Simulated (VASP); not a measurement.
# Cs7Hg8F24 (a cell with a defect) in VASP: single point with LDA

Aim: the single point of Cs7Hg8F24 (a cell with a defect) with LDA.

Program: VASP 6.6.1. These are calculated values, not measurements. Logs are shortened: lines on timing, memory, paths and dates and some standing lists are left out, and cuts for length are marked.

## Step 1: The cell of the first run

The cell holds a defect, 39 atoms: a = 9.143 Å, b = 9.143 Å, c = 9.143 Å, α = 90.00°, β = 90.00°, γ = 90.00°.

## Step 2: Single point, LDA

The input, INCAR:

```
PREC = Accurate ; ENCUT = 520
EDIFF = 1E-6 ; ISMEAR = -1
SIGMA = 0.01 ; LREAL = Auto
LASPH = T ; NELM = 80
ALGO = Normal ; ISIF = 2
LWAVE = F ; LCHARG = T
LELF = T ; LVHAR = T
NELECT = 328.0 ; NBANDS = 188
```

The input, KPOINTS:

```
regular mesh
0
Gamma
  1 1 1
```

The input, POSCAR:

```
Cs7Hg8F24
1.0
    9.1429156955      0.0000000000      0.0000000000
    0.0000000000      9.1429156955      0.0000000000
    0.0000000000      0.0000000000      9.1429156955
Cs Hg F
7 8 24
Direct
    0.0008446436     -0.0043244734      0.0054251520
    0.0005923124     -0.0027595964      0.4962667104
    0.0004569105      0.5020039778      0.0035912518
    0.0007837381      0.5023604751      0.4961229530
    0.4994391901     -0.0025326948      0.0026945286
    0.4994209238     -0.0048844544      0.4958616132
    0.4995606421      0.5023519073      0.0064444202
    0.2523500765      0.2507388976      0.2518356656
    0.2508343291      0.2517670993      0.7480037190
    0.2519542610      0.7469484348      0.2529856494
    0.2525565308      0.7478399343      0.7492172518
    0.7486950667      0.2508104834      0.2529397661
    0.7472198355      0.2504871576      0.7493511652
    0.7481014966      0.7470273694      0.2525290284
    0.7489283894      0.7467682466      0.7486145699
    0.0135360612      0.2488407074      0.2479831180
    0.2530375256      0.2486627391     -0.0100415231
    0.2491617269     -0.0030018609      0.2496175102
   -0.0246568873      0.2468823650      0.7514490587
    0.2345974379      0.2378274511      0.5089803068
    0.2540086825      0.0089159425      0.7508907087
   -0.0067357345      0.7498471731      0.2493085617
    0.2501976908      0.7502008435      0.0081966819
    0.2377276750      0.5006983790      0.2371332345
    0.0179536068      0.7526116341      0.7508979507
    0.2380087725      0.7621351881      0.4943881533
    0.2330744628      0.4914684184      0.7623456027
    0.4886497623      0.2364765429      0.2415764150
    0.7474085822      0.2488517440      0.0144595908
    0.7508419212     -0.0010220278      0.2495544336
    0.5203208614      0.2431403645      0.7581394263
    0.7629561394      0.2371573020      0.4887128414
    0.7460835882     -0.0128674467      0.7506264358
    0.5061856494      0.7616578516      0.2387264650
    0.7499350479      0.7506901404     -0.0038481704
    0.7636930300      0.4990570614      0.2379997533
    0.4851657068      0.7560740879      0.7616656205
    0.7648735438      0.7610987573      0.5043819615
    0.7647210247      0.5094220231      0.7631097014
```

Potentials or basis: VASP PAW LDA potentials, release 64 (Cs_sv, Hg, F).

Started as:

```bash
cat potpaw_LDA.64/Cs_sv/POTCAR potpaw_LDA.64/Hg/POTCAR potpaw_LDA.64/F/POTCAR > POTCAR
mpirun -np 1 vasp_gam > vasp.out
```

OUTCAR:

```text
PREC = Accurate
   ENCUT = 520
   EDIFF = 1E-6
   ISMEAR = -1
   LREAL = Auto
   LASPH = T
   NELM = 80
   ISIF = 2
   NELECT = 328.0

 ion  position               nearest neighbor table
   1  0.001  0.996  0.005-
   2  0.001  0.997  0.496-
   3  0.000  0.502  0.004-
   4  0.001  0.502  0.496-
   5  0.499  0.997  0.003-
   6  0.499  0.995  0.496-
   7  0.500  0.502  0.006-
   8  0.252  0.251  0.252-  28 2.17  16 2.18  24 2.29  18 2.32  20 2.36  17 2.39
   9  0.251  0.252  0.748-  20 2.19  27 2.20  17 2.21  21 2.22  31 2.47  19 2.52
  10  0.252  0.747  0.253-  26 2.22  23 2.24  24 2.26  18 2.29  34 2.33  22 2.37
  11  0.253  0.748  0.749-  37 2.13  25 2.15  26 2.34  27 2.35  23 2.37  21 2.39
  12  0.749  0.251  0.253-  32 2.16  29 2.18  36 2.28  30 2.30  28 2.38  16 2.42
  13  0.747  0.250  0.749-  31 2.08  19 2.09  39 2.38  32 2.39  33 2.41  29 2.42
  14  0.748  0.747  0.253-  34 2.22  22 2.24  36 2.28  30 2.30  38 2.31  35 2.34
  15  0.749  0.747  0.749-  39 2.18  33 2.20  38 2.24  35 2.26  37 2.42  25 2.46
  16  0.014  0.249  0.248-   8 2.18  12 2.42
  17  0.253  0.249  0.990-   9 2.21   8 2.39
[... 20 lines left out ...]
  38  0.765  0.761  0.504-  15 2.24  14 2.31
  39  0.765  0.509  0.763-  15 2.18  13 2.38

  LATTYP: Found a simple cubic cell.
 ALAT       =     9.1429156955

  Lattice vectors:

 A1 = (   9.1429156955,   0.0000000000,   0.0000000000)
 A2 = (   0.0000000000,   9.1429156955,   0.0000000000)
 A3 = (   0.0000000000,   0.0000000000,   9.1429156955)

Analysis of symmetry for initial positions (statically):
=====================================================================
 Subroutine PRICEL returns:
 Original cell was already a primitive cell.

 Routine SETGRP: Setting up the symmetry group for a
 simple cubic supercell.

 Subroutine GETGRP returns: Found  1 space group operations
 (whereof  1 operations were pure point group operations)
 out of a pool of 48 trial point group operations.

The static configuration has the point symmetry C_1 .

Analysis of symmetry for dynamics (positions and initial velocities):
=====================================================================
 Subroutine PRICEL returns:
 Original cell was already a primitive cell.

 Routine SETGRP: Setting up the symmetry group for a
 simple cubic supercell.

 Subroutine GETGRP returns: Found  1 space group operations
 (whereof  1 operations were pure point group operations)
 out of a pool of 48 trial point group operations.

The dynamic configuration has the point symmetry C_1 .

 Subroutine INISYM returns: Found  1 space group operations
 (whereof  1 operations are pure point group operations),
[... 152 lines left out ...]
   ISIF   =      2    stress and relaxation
   ISYM   =      2    0-nonsym 1-usesym 2-fastsym
   POTIM  = 0.5000    time-step for ionic-motion
   TEBEG  =    0.0;   TEEND  =   0.0 temperature during run
   PSTRESS=    0.0 pullay stress
   NELECT =     328.0000    total number of electrons
   NUPDOWN=      -1.0000    fix difference up-down
   EMIN   =  10.00;   EMAX   =-10.00  energy-range for DOS
   EFERMI =   0.00;   METHOD = LEGACY
   ISMEAR =    -1;   SIGMA  =   0.01  broadening in eV -4-tet -1-fermi 0-gaus
   EFERMI_NEDOS =   21; number of points for ismear=-14 and -15
   IALGO  =     38    algorithm
   IMIX   =      4    mixing-type and parameters
     AMIX     =   0.40;   BMIX     =  1.00
     AMIX_MAG =   1.60;   BMIX_MAG =  1.00
  volume/ion in A,a.u.               =      19.60       132.25
  Fermi-wavevector in a.u.,A,eV,Ry     =   1.234851  2.333531 20.746955  1.524858
  Thomas-Fermi vector in A             =   2.369525
   LORBIT       =      0    0 simple, 1 ext, 2 COOP (PROOUT), +10 PAW based schemes
   GGA     = CA    functional components
   LHFCALC =     F    Hartree Fock is set to
   AEXX    =    0.0000 exact exchange contribution
   IVDW    =     0    specifies the selected vdW correction
   LEPSILON=     F    determine dielectric tensor
   LRPA    =     F    only Hartree local field effects (RPA)
 non-spin polarized calculation
  energy-cutoff  :      520.00
  volume of cell :      764.28
 maximum number of plane-waves:     10189
 NGX is ok and might be reduce to    70
   NGX = 33   NGY = 33   NGZ = 33

 number of electron     327.9999992 magnetization

 Free energy of the ion-electron system (eV)
  ---------------------------------------------------
  ext. energy  EPLUGINS =         0.00000000
  ---------------------------------------------------
  free energy    TOTEN  =      -147.35292796 eV

  energy without entropy =     -147.35292796  energy(sigma->0) =     -147.35292796

 E-fermi :  -0.4691     XC(G=0):  -9.5349

 val. band max:       -0.8041244400   @ k =   0.0000   0.0000   0.0000
 cond. band min:       0.0422079236   @ k =   0.0000   0.0000   0.0000
 fundamental gap:      0.8463323636
 Fermi energy:        -0.4691204898

 k-point     1 :       0.0000    0.0000    0.0000
  band No.  band energies     occupation
      1     -22.3652      2.00000
      2     -22.1917      2.00000
      3     -22.0460      2.00000
      4     -21.9392      2.00000
      5     -21.8865      2.00000
      6     -21.8533      2.00000
[... 168 lines left out ...]
    175       5.2115      0.00000
    176       5.2237      0.00000
 [bands above 176 left out]

------------------------ aborting loop because EDIFF is reached ----------------------------------------

  FORCE on cell =-STRESS in cart. coord.  units (eV):
  Direction    XX          YY          ZZ          XY          YZ          ZX
  --------------------------------------------------------------------------------------
  -------------------------------------------------------------------------------------
  Total       -6.6692715     -5.0487152     -5.4554970      0.0281665      0.0270539     -0.0154209
  in kB      -13.9808904    -10.5836949    -11.4364374      0.0590459      0.0567135     -0.0323270
  external PRESSURE =     -12.0003409 kB  Pullay stress =       0.0000000 kB

 VOLUME and BASIS-vectors are now :
 -----------------------------------------------------------------------------
  energy-cutoff  :      520.00
  volume of cell :      764.28
      direct lattice vectors                 reciprocal lattice vectors
     9.142915695  0.000000000  0.000000000     0.109374300  0.000000000  0.000000000
     0.000000000  9.142915695  0.000000000     0.000000000  0.109374300  0.000000000
     0.000000000  0.000000000  9.142915695     0.000000000  0.000000000  0.109374300

 POSITION                                       TOTAL-FORCE (eV/Angst)
 -----------------------------------------------------------------------------------
      0.00772      9.10338      0.04960         0.000106     -0.005940      0.007939
      0.00542      9.11768      4.53732        -0.000584     -0.002416     -0.003777
      0.00418      4.58978      0.03283         0.000389      0.004375      0.003157
      0.00717      4.59304      4.53601         0.002487      0.002727     -0.005186
      4.56633      9.11976      0.02464         0.001213     -0.002862      0.004130
      4.56616      9.09826      4.53362         0.000341     -0.003591     -0.004796
[... 31 lines left out ...]
      6.99317      6.95866      4.61152         0.025298      0.028479     -0.002309
      6.99178      4.65760      6.97705         0.027344     -0.047712      0.027796
 -----------------------------------------------------------------------------------
    total drift:                               -0.007150     -0.007086     -0.004259

  FREE ENERGIE OF THE ION-ELECTRON SYSTEM (eV)
  ---------------------------------------------------
  free  energy   TOTEN  =      -147.3529279568 eV

  energy  without entropy=     -147.3529279568  energy(sigma->0) =     -147.35292796
```

Wall time 2.3 min (1 thread of Intel Xeon 6975P-C (Granite Rapids), shared host); peak memory 0.5 GiB.

What came out:

```
Free energy   : -147.3529 eV
Largest force : 0.107 eV/Å
```

Forces on the atoms (eV/Å):
```
Cs   0.000 -0.006  0.008
Cs  -0.001 -0.002 -0.004
Cs   0.000  0.004  0.003
Cs   0.002  0.003 -0.005
Cs   0.001 -0.003  0.004
Cs   0.000 -0.004 -0.005
Cs   0.000  0.005  0.006
Hg  -0.018 -0.009 -0.008
Hg  -0.006 -0.013  0.013
Hg  -0.010  0.013 -0.019
Hg  -0.026  0.011  0.011
Hg   0.005 -0.013 -0.017
Hg   0.017 -0.010  0.006
Hg   0.016  0.018 -0.018
Hg   0.009  0.020  0.014
F   -0.030  0.001  0.004
F    0.002  0.002  0.026
F    0.002  0.001  0.002
F    0.089  0.002 -0.003
F   -0.025 -0.029 -0.031
F    0.000 -0.028 -0.001
F    0.006 -0.002  0.015
F    0.001 -0.005 -0.022
F   -0.025 -0.004 -0.026
F   -0.040 -0.002 -0.003
F   -0.027  0.030  0.014
F   -0.021  0.028  0.024
F    0.039 -0.026 -0.030
F   -0.004  0.001 -0.041
F   -0.002  0.008  0.005
F   -0.095 -0.033  0.036
F    0.025 -0.025  0.047
F   -0.004  0.041 -0.002
F   -0.012  0.026 -0.027
F   -0.001 -0.004 -0.002
F    0.026 -0.009 -0.027
F    0.053  0.032  0.027
F    0.025  0.028 -0.002
F    0.027 -0.048  0.028
```

Levels at points of the mesh, in eV from the Fermi level:
| k point | band 162 | band 163 | band 164 | band 165 | band 166 | band 167 |
| --- | --- | --- | --- | --- | --- | --- |
| (0.00, 0.00, 0.00) | -0.37 | -0.35 | -0.33 | 0.51 | 2.79 | 2.81 |

Caveat: the k points lie up to 0.69 Å⁻¹ apart; the cell carries a net charge on a neutralising background, which shifts energy and pressure; the cell is charged against a uniform background, so pressure and absolute levels hang on convention; spin-orbit coupling is left out, which moves the levels of the heavy elements.
